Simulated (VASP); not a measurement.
## Germanium: GW quasiparticle gap

Wanted: how far GW moves the Kohn-Sham levels of Germanium. The cell has space group Fd-3m. The start is a cell from a database of measured crystal structures.

Program: VASP 6.6.1. Level of theory: r2SCAN; plane waves and PAW (Ge_d_GW), in the first sound run; inputs show where later runs differ. Results are calculated unless marked as measured.

**What experiment says.**

For Ge, diamond (Ge reference, 300 K), “Electronic and optical properties of SixGe1-x-ySny alloys lattice-matched to Ge” (2021, arxiv:2109.02782) gives, by photoreflectance: band gap (direct gap E0 (Gamma7c-Gamma8v)) 0.807 eV [room temperature; average of 10 fitting runs of the PR spectrum].

### Step 1. The starting structure

It takes space group Fd-3m (No. 227, cubic). Conventional cell: a = 5.658 Å, b = 5.658 Å, c = 5.658 Å, α = 90.00°, β = 90.00°, γ = 90.00°. Nearest to Ge lie 4 Ge at 2.45 Å.

As a file:

```xyz
2
Lattice="0.0000 2.8289 2.8289 2.8289 0.0000 2.8289 2.8289 2.8289 0.0000" Properties=species:S:1:pos:R:3 pbc="T T T"
Ge    4.2434    4.2434    4.2434
Ge    2.8289    2.8289    2.8289
```

### Step 2. Ground state

The orbitals come from a self-consistent r2SCAN run with a tight EDIFF and a narrow smearing. KPOINTS_OPT adds the bands along a path, which shows whether the mesh holds the band edges.

INCAR

```
SYSTEM = Ge
PREC = Accurate
ENCUT = 400
EDIFF = 1E-08
NELM = 100
ISMEAR = 0
SIGMA = 0.01
LREAL = .FALSE.
ALGO = Normal
METAGGA = R2SCAN
LASPH = .TRUE.
NBANDS = 20
LORBIT = 11
LWAVE = .TRUE.
LCHARG = .FALSE.
KPAR = 8
```

POSCAR

```
Ge
1.0
    0.0000000000      2.8289100000      2.8289100000
    2.8289100000      0.0000000000      2.8289100000
    2.8289100000      2.8289100000      0.0000000000
Ge
2
Direct
    0.7500000000      0.7500000000      0.7500000000
    0.5000000000      0.5000000000      0.5000000000
```

KPOINTS

```
Automatic mesh
0
Gamma
4 4 4
0 0 0
```

KPOINTS_OPT

```
Line mode
12
Line-mode
Reciprocal
  0.00000000   0.00000000   0.00000000 GAMMA
  0.50000000   0.00000000   0.50000000 X

  0.50000000   0.00000000   0.50000000 X
  0.50000000   0.25000000   0.75000000 W

  0.50000000   0.25000000   0.75000000 W
  0.37500000   0.37500000   0.75000000 K

  0.37500000   0.37500000   0.75000000 K
  0.00000000   0.00000000   0.00000000 GAMMA

  0.00000000   0.00000000   0.00000000 GAMMA
  0.50000000   0.50000000   0.50000000 L

  0.50000000   0.50000000   0.50000000 L
  0.62500000   0.25000000   0.62500000 U

  0.62500000   0.25000000   0.62500000 U
  0.50000000   0.25000000   0.75000000 W

  0.50000000   0.25000000   0.75000000 W
  0.50000000   0.50000000   0.50000000 L

  0.50000000   0.50000000   0.50000000 L
  0.37500000   0.37500000   0.75000000 K

  0.62500000   0.25000000   0.62500000 U
  0.50000000   0.00000000   0.50000000 X
```

Potentials, in the order of the species: Ge_d_GW (PBE family, release 64).

Started as:

```console
$ mpirun -np 8 vasp_std
```

The log of the run:

```text
[banner, memory and clock lines left out]
running    8 mpi-ranks, on    1 nodes
 distrk:  each k-point on    1 cores,    8 groups
 distr:  one band on    1 cores,    1 groups

 POSCAR found type information on POSCAR Ge
 POSCAR found :  1 types and       2 ions
|                                                                             |
|           W    W    AA    RRRRR   N    N  II  N    N   GGGG   !!!           |
|           W    W   A  A   R    R  NN   N  II  NN   N  G    G  !!!           |
|           W    W  A    A  R    R  N N  N  II  N N  N  G       !!!           |
|           W WW W  AAAAAA  RRRRR   N  N N  II  N  N N  G  GGG   !            |
|           WW  WW  A    A  R   R   N   NN  II  N   NN  G    G                |
|           W    W  A    A  R    R  N    N  II  N    N   GGGG   !!!           |
|                                                                             |
|     For optimal performance we recommend to set                             |
|       NCORE = 2 up to number-of-cores-per-socket                            |
|     NCORE specifies how many cores store one orbital (NPAR=cpu/NCORE).      |
|     This setting can greatly improve the performance of VASP for DFT.       |
|     The default, NCORE=1 might be grossly inefficient on modern             |
|     multi-core architectures or massively parallel machines. Do your        |
|     Unfortunately you need to use the default for GW and RPA                |
|     calculations (for HF NCORE is supported but not extensively tested      |
|     yet).                                                                   |
|                                                                             |

|                                                                             |
|               ----> ADVICE to this user running VASP <----                  |
|                                                                             |
|     You enforced a specific xc type in the INCAR file but a different       |
|     [... a line on the potential file left out ...]
|     I HOPE YOU KNOW WHAT YOU ARE DOING!                                     |
|                                                                             |

 LDA part: xc-table for (None), standard interpolation
 POSCAR, INCAR and KPOINTS ok, starting setup
 FFT: planning ... GRIDC
 FFT: planning ... GRID_SOFT
 FFT: planning ... GRID
 WAVECAR not read
 entering main loop
       N       E                     dE             d eps       ncg     rms          rms(c)
DAV:   1     0.209090330833E+03    0.20909E+03   -0.14265E+04   328   0.296E+03
DAV:   2     0.617496525739E+01   -0.20292E+03   -0.19872E+03   328   0.543E+02
DAV:   3    -0.284780061985E+02   -0.34653E+02   -0.34498E+02   364   0.175E+02
DAV:   4    -0.304537536908E+02   -0.19757E+01   -0.19749E+01   380   0.557E+01
DAV:   5    -0.305664147388E+02   -0.11266E+00   -0.11266E+00   432   0.135E+01    0.353E+00
DAV:   6    -0.275211086219E+02    0.30453E+01   -0.46304E-01   404   0.129E+01    0.204E+00
DAV:   7    -0.275084866647E+02    0.12622E-01   -0.17794E-01   420   0.740E+00    0.401E-01
DAV:   8    -0.275056768838E+02    0.28098E-02   -0.11320E-02   440   0.206E+00    0.145E-01
DAV:   9    -0.275059645917E+02   -0.28771E-03   -0.24838E-02   412   0.347E+00    0.105E-01
DAV:  10    -0.275049953761E+02    0.96922E-03   -0.32428E-03   432   0.123E+00    0.359E-02
DAV:  11    -0.275049264031E+02    0.68973E-04   -0.16975E-04   456   0.237E-01    0.209E-02
DAV:  12    -0.275049133947E+02    0.13008E-04   -0.89673E-06   464   0.551E-02    0.151E-02
DAV:  13    -0.275048924836E+02    0.20911E-04   -0.86680E-05   376   0.206E-01    0.177E-03
DAV:  14    -0.275048917358E+02    0.74778E-06   -0.18285E-06   360   0.164E-02    0.115E-03
DAV:  15    -0.275048918834E+02   -0.14759E-06   -0.39367E-08   404   0.258E-03    0.490E-04
DAV:  16    -0.275048919722E+02   -0.88827E-07   -0.10638E-07   396   0.714E-03    0.597E-04
DAV:  17    -0.275048918655E+02    0.10679E-06   -0.39315E-09   224   0.949E-04    0.115E-04
DAV:  18    -0.275048918885E+02   -0.23066E-07   -0.10406E-09   220   0.601E-04    0.520E-05
DAV:  19    -0.275048919200E+02   -0.31485E-07   -0.46671E-10   220   0.418E-04    0.238E-05
DAV:  20    -0.275048919168E+02    0.32396E-08   -0.40219E-10   220   0.474E-04
   1 F= -.27504892E+02 E0= -.27504892E+02  d E =-.228640E-42
 Start KPOINTS_OPT (optional k-point list driver)
k-point batch [1-8\120]
       N       E                     dE             ncg
DAV:   1    -0.181442608906E+04   -0.38677E+04      332
DAV:   2    -0.341917775934E+04   -0.16048E+04      320
DAV:   3    -0.371153713203E+04   -0.29236E+03      372
DAV:   4    -0.372831235086E+04   -0.16775E+02      384
DAV:   5    -0.372916867281E+04   -0.85632E+00      448
DAV:   6    -0.372918950761E+04   -0.20835E-01      400
DAV:   7    -0.372918984583E+04   -0.33822E-03      432
DAV:   8    -0.372918985679E+04   -0.10960E-04      392
DAV:   9    -0.372918985746E+04   -0.66840E-06      396
DAV:  10    -0.372918985749E+04   -0.29929E-07      248
DAV:  11    -0.372918985749E+04   -0.21232E-08      248
[...]
k-point batch [113-120\120]
       N       E                     dE             ncg
DAV:   1    -0.191508675152E+04   -0.92987E+04      324
DAV:   2    -0.354761728849E+04   -0.16325E+04      320
DAV:   3    -0.382362305805E+04   -0.27601E+03      380
DAV:   4    -0.383838299081E+04   -0.14760E+02      376
DAV:   5    -0.383915287708E+04   -0.76989E+00      416
DAV:   6    -0.383917760342E+04   -0.24726E-01      376
DAV:   7    -0.383917912966E+04   -0.15262E-02      456
DAV:   8    -0.383917918361E+04   -0.53954E-04      376
DAV:   9    -0.383917918713E+04   -0.35184E-05      368
DAV:  10    -0.383917918736E+04   -0.22650E-06      288
DAV:  11    -0.383917918738E+04   -0.17041E-07      284
DAV:  12    -0.383917918738E+04   -0.12642E-09      240
 writing wavefunctions
```

It took 24 s on 8 MPI ranks of Intel Xeon 6975P-C (Granite Rapids), shared host; peak memory 1.3 GiB; 2.7 min of CPU time.

The logs omit lines about the potential files and the build; timing stands in the text.

From OUTCAR (step 2):

```text
ion  position               nearest neighbor table
   1  0.750  0.750  0.750-   2 2.45   2 2.45   2 2.45   2 2.45
   2  0.500  0.500  0.500-   1 2.45   1 2.45   1 2.45   1 2.45

  LATTYP: Found a face centered cubic cell.
 ALAT       =     5.6578200000

 Subroutine GETGRP returns: Found 48 space group operations
 (whereof 24 operations were pure point group operations)

The static configuration has the point symmetry T_d .
 The point group associated with its full space group is O_h .

 Found      8 irreducible k-points:

   k-points           NKPTS =      8   k-points in BZ     NKDIM =      8   number of bands    NBANDS=     20

   dimension x,y,z NGX =    28 NGY =   28 NGZ =   28
   dimension x,y,z NGXF=    56 NGYF=   56 NGZF=   56

   ENCUT  =  400.0 eV  29.40 Ry    5.42 a.u.   6.52  6.52  6.52*2*pi/ulx,y,z

   NELECT =      28.0000    total number of electrons

 k-points in reciprocal lattice and weights: Automatic mesh
   0.00000000  0.00000000  0.00000000       0.016
   0.25000000  0.00000000  0.00000000       0.125
   0.50000000  0.00000000  0.00000000       0.062
   0.25000000  0.25000000  0.00000000       0.094
   0.50000000  0.25000000  0.00000000       0.375
  -0.25000000  0.25000000  0.00000000       0.188
   0.50000000  0.50000000  0.00000000       0.047
  -0.25000000  0.50000000  0.25000000       0.094

 average (electrostatic) potential at core
       1 -36.8525       2 -36.8525

 E-fermi :   2.8745

 k-point     1 :       0.0000    0.0000    0.0000
  band No.  band energies     occupation
    ...
     10     -22.4559      2.00000
     11     -10.5346      2.00000
     12       2.7795      2.00000
     13       2.7797      2.00000
     14       2.7797      2.00000
     15       3.2130      0.00000
     16       5.4851      0.00000
     17       5.4853      0.00000
     18       5.4853      0.00000
     19       9.8194      0.00000
    ...

 k-point     2 :       0.2500    0.0000    0.0000
  band No.  band energies     occupation
    ...
     10     -22.4380      2.00000
     11      -9.7548      2.00000
     12      -2.0611      2.00000
     13       1.8412      2.00000
     14       1.8414      2.00000
     15       3.7231      0.00000
     16       6.6379      0.00000
     17       6.6381      0.00000
     18       8.8758      0.00000
     19      11.3778      0.00000
    ...

 k-point     3 :       0.5000    0.0000    0.0000
  band No.  band energies     occupation
    ...
     10     -22.4321      2.00000
     11      -8.3373      2.00000
     12      -5.1019      2.00000
     13       1.2832      2.00000
     14       1.2834      2.00000
     15       3.2337      0.00000
     16       6.7762      0.00000
     17       6.7764      0.00000
     18      10.4044      0.00000
     19      13.9728      0.00000
    ...

  Total        0.0905057      0.0905057      0.0905057     -0.0000000      0.0000000      0.0000000
  in kB        3.2025739      3.2025739      3.2025739     -0.0000000      0.0000000      0.0000000
  external PRESSURE =       3.2025739 kB  Pullay stress =       0.0000000 kB

  energy-cutoff  :      400.00
  volume of cell :       45.28
      direct lattice vectors                 reciprocal lattice vectors
     0.000000000  2.828910000  2.828910000    -0.176746521  0.176746521  0.176746521
     2.828910000  0.000000000  2.828910000     0.176746521 -0.176746521  0.176746521
     2.828910000  2.828910000  0.000000000     0.176746521  0.176746521 -0.176746521

 POSITION                                       TOTAL-FORCE (eV/Angst)
 -----------------------------------------------------------------------------------
      4.24336      4.24336      4.24336         0.000000      0.000000      0.000000
      2.82891      2.82891      2.82891        -0.000000     -0.000000     -0.000000
 -----------------------------------------------------------------------------------
    total drift:                                0.000000      0.000000      0.000000

  FREE ENERGIE OF THE ION-ELECTRON SYSTEM (eV)
  ---------------------------------------------------
  free  energy   TOTEN  =       -27.5048919168 eV

  energy  without entropy=      -27.5048919168  energy(sigma->0) =      -27.50489192

 total charge
# of ion       s       p       d       tot
------------------------------------------
    1        1.042   1.265   9.972  12.280
    2        1.042   1.265   9.972  12.280
--------------------------------------------------
tot          2.084   2.530  19.945  24.559

[... 3 further parts left out ...]
```

The PAW data sets were made with PBE, which is usual practice but a small mismatch for other functionals.

This step gave:

```
free energy (TOTEN)               : -27.50 eV
Fermi energy                      : 2.874 eV
pressure                          : 0.3203 GPa
least gap on mesh and path        : 0.4333 eV
least direct gap on mesh and path : 0.4333 eV
```

The highest empty bands on the path are converged less tightly, to about 0.1 eV. The electronic bands at the labelled points (eV, zero at the valence-band top; v1 is the highest filled band, c1 the lowest empty one):

```csv
point,v3,v2,v1,c1,c2,c3,c4
Γ,0.00,0.00,0.00,0.43,2.71,2.71,2.71
0.45 of the way,-4.36,-1.95,-1.95,1.34,3.20,5.77,5.77
X,-9.22,-3.25,-3.25,0.97,0.97,10.10,10.10
0.55 of the way,-9.17,-3.77,-3.77,2.39,2.39,7.81,7.81
W,-9.12,-4.08,-4.08,4.69,4.69,5.06,5.06
0.45 of the way,-8.73,-4.39,-3.45,2.69,4.55,6.29,6.43
K,-8.60,-4.52,-2.78,1.39,4.42,7.71,7.82
0.45 of the way,-5.76,-3.34,-1.11,2.31,4.31,4.68,5.54
Γ,0.00,0.00,0.00,0.43,2.71,2.71,2.71
0.55 of the way,-5.26,-1.03,-1.03,0.86,3.93,3.93,6.53
L,-7.88,-1.50,-1.50,0.45,4.00,4.00,7.62
0.55 of the way,-7.91,-3.82,-2.15,1.89,4.65,5.59,7.21
U,-8.60,-4.52,-2.78,1.39,4.42,7.71,7.82
0.45 of the way,-8.69,-4.43,-3.29,2.33,4.51,6.59,6.73
W,-9.12,-4.08,-4.08,4.69,4.69,5.06,5.06
0.45 of the way,-7.96,-4.03,-2.59,2.86,3.73,6.44,7.17
L,-7.88,-1.50,-1.50,0.45,4.00,4.00,7.62
0.55 of the way,-7.91,-3.82,-2.15,1.89,4.65,5.59,7.21
K,-8.60,-4.52,-2.78,1.39,4.42,7.71,7.82
jump to U,-8.60,-4.52,-2.78,1.39,4.42,7.71,7.82
0.55 of the way,-9.09,-3.75,-3.15,1.06,1.91,9.28,9.42
X,-9.22,-3.25,-3.25,0.97,0.97,10.10,10.10
```

The electronic bands as a text plot (rows in eV, shown from -8.0 to 2.7 only):

```
    2.5 |++   +        +    ++    +                  +
    2.0 | ++   +          ++  ++            +   +     +    +   +
    1.6 |   +   +  +    ++      +          + +++          + ++
    1.1 |+   +   ++              + +++                 + +    +++
    0.7 |     +++                     +++ +
    0.3 |                         +      +              +
   -0.2 |*                     ******
   -0.6 |**                   * *    *
   -1.1 |  *                 *   *    **
   -1.5 | * *               *  *   *    ****           ***
   -2.0 |                 **    *           *         ** ***
   -2.4 |  * *                      *      * **      *      *
   -2.9 |     **        **    **               *    *     *  **
   -3.3 |   *   ****   *     *       *      *   *     *        **
   -3.8 |           *       *                    * * *     *   *
   -4.2 |            ***   *                 *   ****       * *
   -4.7 |               ***                   ***            *
   -5.1 |    *                *       *
   -5.5 |                    *
   -6.0 |     *                        *
   -6.4 |                   *
   -6.9 |      *
   -7.3 |                  *            *
   -7.8 |       *         *              *****       *******
         Γ       X    W  K        Γ      L     U  W     L   K|U X
```

The cell has a gap of 0.433 eV on mesh and path. Spin-orbit coupling is left out, which can shift or reorder these edges.

### Step 3. Empty bands

ALGO = Exact makes the empty bands from the converged ground state in one step. LOPTICS writes the k-derivatives of the orbitals (WAVEDER), which give the long-wavelength limit of the screening.

INCAR

```
SYSTEM = Ge
PREC = Accurate
ENCUT = 400
ISMEAR = 0
SIGMA = 0.01
LREAL = .FALSE.
METAGGA = R2SCAN
LASPH = .TRUE.
NBANDS = 48
ALGO = Exact
NELM = 1
LWAVE = .TRUE.
LCHARG = .FALSE.
LOPTICS = .TRUE.
NEDOS = 1000
CSHIFT = 0.1
```

POSCAR is that of step 2.

KPOINTS is that of step 2.

Started as:

```console
$ mpirun -np 8 vasp_std
```

The log of the run:

```text
[banner, memory and clock lines left out]
running    8 mpi-ranks, on    1 nodes
 distrk:  each k-point on    8 cores,    1 groups
 distr:  one band on    1 cores,    8 groups

 POSCAR found type information on POSCAR Ge
 POSCAR found :  1 types and       2 ions
 [... a notice as in an earlier step ...]

 [... a notice as in an earlier step ...]

 LDA part: xc-table for (None), standard interpolation
 found WAVECAR, reading the header
  number of bands has changed, file:    20 present:    48
  trying to continue reading WAVECAR, but it might fail
 POSCAR, INCAR and KPOINTS ok, starting setup
 FFT: planning ... GRIDC
 FFT: planning ... GRID_SOFT
 FFT: planning ... GRID
 reading WAVECAR
 random initialization beyond band           20
 the WAVECAR file was read successfully
 initial charge from wavefunction
 entering main loop
       N       E                     dE             d eps       ncg     rms          rms(c)
DIA:   1    -0.275048919212E+02   -0.27505E+02    0.00000E+00     0   0.000E+00
   1 F= -.27504892E+02 E0= -.27504892E+02  d E =-.143041E-36
 writing wavefunctions
 optical routines
 imaginary and real dielectric function
 direction            1
 direction            2
 direction            3
```

Run time: 4.2 s. Hardware: 8 MPI ranks; peak memory 1 GiB.

Parts of OUTCAR (step 3):

```text
 Found      8 irreducible k-points:

   k-points           NKPTS =      8   k-points in BZ     NKDIM =      8   number of bands    NBANDS=     48

   NELECT =      28.0000    total number of electrons

 E-fermi :   2.8672

 k-point     1 :       0.0000    0.0000    0.0000
  band No.  band energies     occupation
    ...
     10     -22.4559      2.00000
     11     -10.5346      2.00000
     12       2.7795      2.00000
     13       2.7797      2.00000
     14       2.7798      2.00000
     15       3.2130      0.00000
     16       5.4851      0.00000
     17       5.4853      0.00000
     18       5.4853      0.00000
     19       9.8194      0.00000
    ...

  Total        0.0899969      0.0899969      0.0899969     -0.0000000      0.0000000     -0.0000000
  in kB        3.1845705      3.1845705      3.1845705     -0.0000000      0.0000000     -0.0000000
  external PRESSURE =       3.1845705 kB  Pullay stress =       0.0000000 kB

 POSITION                                       TOTAL-FORCE (eV/Angst)
 -----------------------------------------------------------------------------------
      4.24336      4.24336      4.24336        -0.000000     -0.000000      0.000000
      2.82891      2.82891      2.82891         0.000000      0.000000     -0.000000
 -----------------------------------------------------------------------------------
    total drift:                                0.000000      0.000000      0.000000

  FREE ENERGIE OF THE ION-ELECTRON SYSTEM (eV)
  ---------------------------------------------------
  free  energy   TOTEN  =       -27.5048919212 eV

  energy  without entropy=      -27.5048919212  energy(sigma->0) =      -27.50489192

 plasma frequency squared (from intraband transitions) (eV^2)
  --------------------------------------------------------------------------------------
       0.000       0.000       0.000
       0.000       0.000       0.000
       0.000       0.000       0.000

[... 14 parts as in an earlier step ...]
```

The gap is read on the k-mesh alone, so it is an upper bound where the band edges lie off the mesh.

A gap read on the k-mesh alone can miss the band edges.

This step gave:

- gap on the k-mesh: 0.4332 eV
- least direct gap on the k-mesh: 0.4332 eV

WAVECAR now holds 48 bands for 28 electrons. Its independent-particle dielectric tensor has xx, yy, zz = 284.0, 284.0, 284.0 on this mesh, which isn't tested for convergence in mesh or bands and lacks local fields. A value this large is set by the few k points at the smallest gap, and it enters the screening of any GW step.

(Part 1 of 4 ends here.)

[Lines on the potential files, build, host, timing and source positions are cut from VASP's logs without a mark.]

[Logs are printed without paths, hosts, clocks, repeated set-up lines and the standing remarks that a program may print on its own settings, such as how far it seeks lower states.]

[Hosts, paths, dates, database ids (printed as entryN), source tags and the programs' standing remarks are cut or masked in the printed files.]

[Pressures printed for these runs are not shown converged in the cutoff: they can be off by several GPa and have the wrong sign.]

[In band tables of VASP the shares of atoms and orbitals are scaled to a sum of 1 inside the atoms' spheres.]
